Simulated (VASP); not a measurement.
Here is a VASP 6.6.1 calculation.

Contents of INCAR:

```
PREC = Accurate ; ENCUT = 450
EDIFF = 1E-5 ; ISMEAR = 0
SIGMA = 0.03 ; LREAL = Auto
LASPH = True ; NELM = 120
ALGO = Normal ; ISIF = 2
LWAVE = False ; LCHARG = False
ISPIN = 2 ; MAGMOM = 1 0 0 0 0 0 0 0 0 0 0 0 0 0 0 0 0 0 0 0 0 0 0 0 0 0 0 0 0 0
LORBIT = 11 ; NUPDOWN = 1
LMAXMIX = 4 ; LDAU = True
LDAUTYPE = 2 ; LDAUL = 2 -1 -1 -1
LDAUU = 4 0 0 0 ; LDAUJ = 0 0 0 0
LDAUPRINT = 1 ; GGA = PS
IBRION = 2 ; NSW = 60
EDIFFG = -0.03 ; ISYM = 0
KPAR = 4
```

The input KPOINTS:

```
Automatic mesh
0
Gamma
  2 4 2
```

Contents of POSCAR:

```
Sr6Ti5CoO18
1.0
   11.7100917069      0.0000000000      0.0000000000
    3.9033639023      3.9033639023      0.0000000000
    0.0000000000      0.0000000000      7.8067278046
Co Sr Ti O
1 6 5 18
Direct
   -0.0021320000     -0.0022690000      0.0010460000
   -0.0040860000      0.5094950000      0.2420970000
    0.0046500000      0.4920000000      0.7480910000
    0.3359400000      0.4947780000      0.2480480000
    0.3387000000      0.4840110000      0.7535670000
    0.6641370000      0.5064060000      0.2459070000
    0.6688220000      0.5026210000      0.7557750000
    0.0044080000     -0.0069470000      0.5017270000
    0.3369870000     -0.0126130000     -0.0063790000
    0.3352610000     -0.0094580000      0.4957320000
    0.6624310000      0.0021190000     -0.0009010000
    0.6668410000     -0.0072240000      0.4998130000
    0.0050930000     -0.0094600000      0.2575910000
   -0.0001470000     -0.0000970000      0.7541320000
    0.3277740000      0.0076380000      0.2480630000
    0.3365450000      0.0038630000      0.7427320000
    0.6694560000     -0.0000290000      0.2533280000
    0.6686480000      0.0000630000      0.7477550000
    0.1622520000      0.0092550000      0.0033180000
    0.1646480000      0.0024260000      0.5029050000
    0.4977630000      0.0031510000     -0.0013520000
    0.4925860000      0.0082340000      0.5074710000
    0.8304210000      0.0160960000      0.0040070000
    0.8373240000     -0.0006170000      0.4943090000
    0.8379030000      0.4888250000     -0.0013760000
    0.8304740000      0.5085040000      0.5030370000
    0.1671710000      0.4968890000      0.0030150000
    0.1732430000      0.4976440000      0.5050880000
    0.5019250000      0.4894890000     -0.0060460000
    0.5079790000      0.4874380000      0.5048620000
```

Potentials or basis: VASP PAW PBE potentials, release 64 (Co, Sr_sv, Ti_sv, O).

The run is started by

```sh
$ cat potpaw_PBE.64/Co/POTCAR potpaw_PBE.64/Sr_sv/POTCAR potpaw_PBE.64/Ti_sv/POTCAR potpaw_PBE.64/O/POTCAR > POTCAR
$ mpirun -np 8 vasp_std > vasp.out
```

Estimate the energy gained by relaxing.

21.6 meV/atom.

Final structure:
```yaml
crystal:
  lattice:
    - [11.71009, 0.00000, 0.00000]
    - [3.90336, 3.90336, 0.00000]
    - [0.00000, 0.00000, 7.80673]
  atoms:
    - { symbol: Co, position: [0.00097, 0.99677, 0.99935] }
    - { symbol: Sr, position: [0.00016, 0.49693, 0.24452] }
    - { symbol: Sr, position: [0.00058, 0.49687, 0.75446] }
    - { symbol: Sr, position: [0.32918, 0.49877, 0.24682] }
    - { symbol: Sr, position: [0.32662, 0.50268, 0.75255] }
    - { symbol: Sr, position: [0.67183, 0.48362, 0.24639] }
    - { symbol: Sr, position: [0.67337, 0.48201, 0.75237] }
    - { symbol: Ti, position: [0.00000, 0.99075, 0.49664] }
    - { symbol: Ti, position: [0.33143, 0.99377, 0.99950] }
    - { symbol: Ti, position: [0.33385, 0.98858, 0.49977] }
    - { symbol: Ti, position: [0.66968, 0.98561, 0.99923] }
    - { symbol: Ti, position: [0.66604, 0.99001, 0.49963] }
    - { symbol: O, position: [0.00131, 0.00231, 0.24577] }
    - { symbol: O, position: [0.00149, 0.00040, 0.75813] }
    - { symbol: O, position: [0.33216, 0.00707, 0.24941] }
    - { symbol: O, position: [0.33240, 0.00750, 0.75204] }
    - { symbol: O, position: [0.66955, 0.00137, 0.24922] }
    - { symbol: O, position: [0.67031, 0.00103, 0.75195] }
    - { symbol: O, position: [0.16350, 0.00062, 0.00085] }
    - { symbol: O, position: [0.16718, 0.00400, 0.50167] }
    - { symbol: O, position: [0.50185, 0.00094, 0.00092] }
    - { symbol: O, position: [0.50025, 0.00583, 0.50079] }
    - { symbol: O, position: [0.84026, 0.99944, 0.00164] }
    - { symbol: O, position: [0.83405, 0.00583, 0.50014] }
    - { symbol: O, position: [0.83831, 0.48874, 0.00018] }
    - { symbol: O, position: [0.83473, 0.50294, 0.50106] }
    - { symbol: O, position: [0.16210, 0.51561, 0.00075] }
    - { symbol: O, position: [0.16806, 0.50481, 0.50076] }
    - { symbol: O, position: [0.50010, 0.50356, 0.00039] }
    - { symbol: O, position: [0.50173, 0.50386, 0.50047] }
```

Caveat: the k mesh is coarse (spacing up to 0.40 Å⁻¹), so the values aren't converged; the total moment is fixed, so each spin has its own Fermi level. The state reached can hang on the start; a lower one may exist.

The PBEsol+U relaxation behind this (30 atoms in its input) needed 57 min on 8 MPI ranks of AMD EPYC 9R45 (Zen 5). The host was shared, so the time is rough.
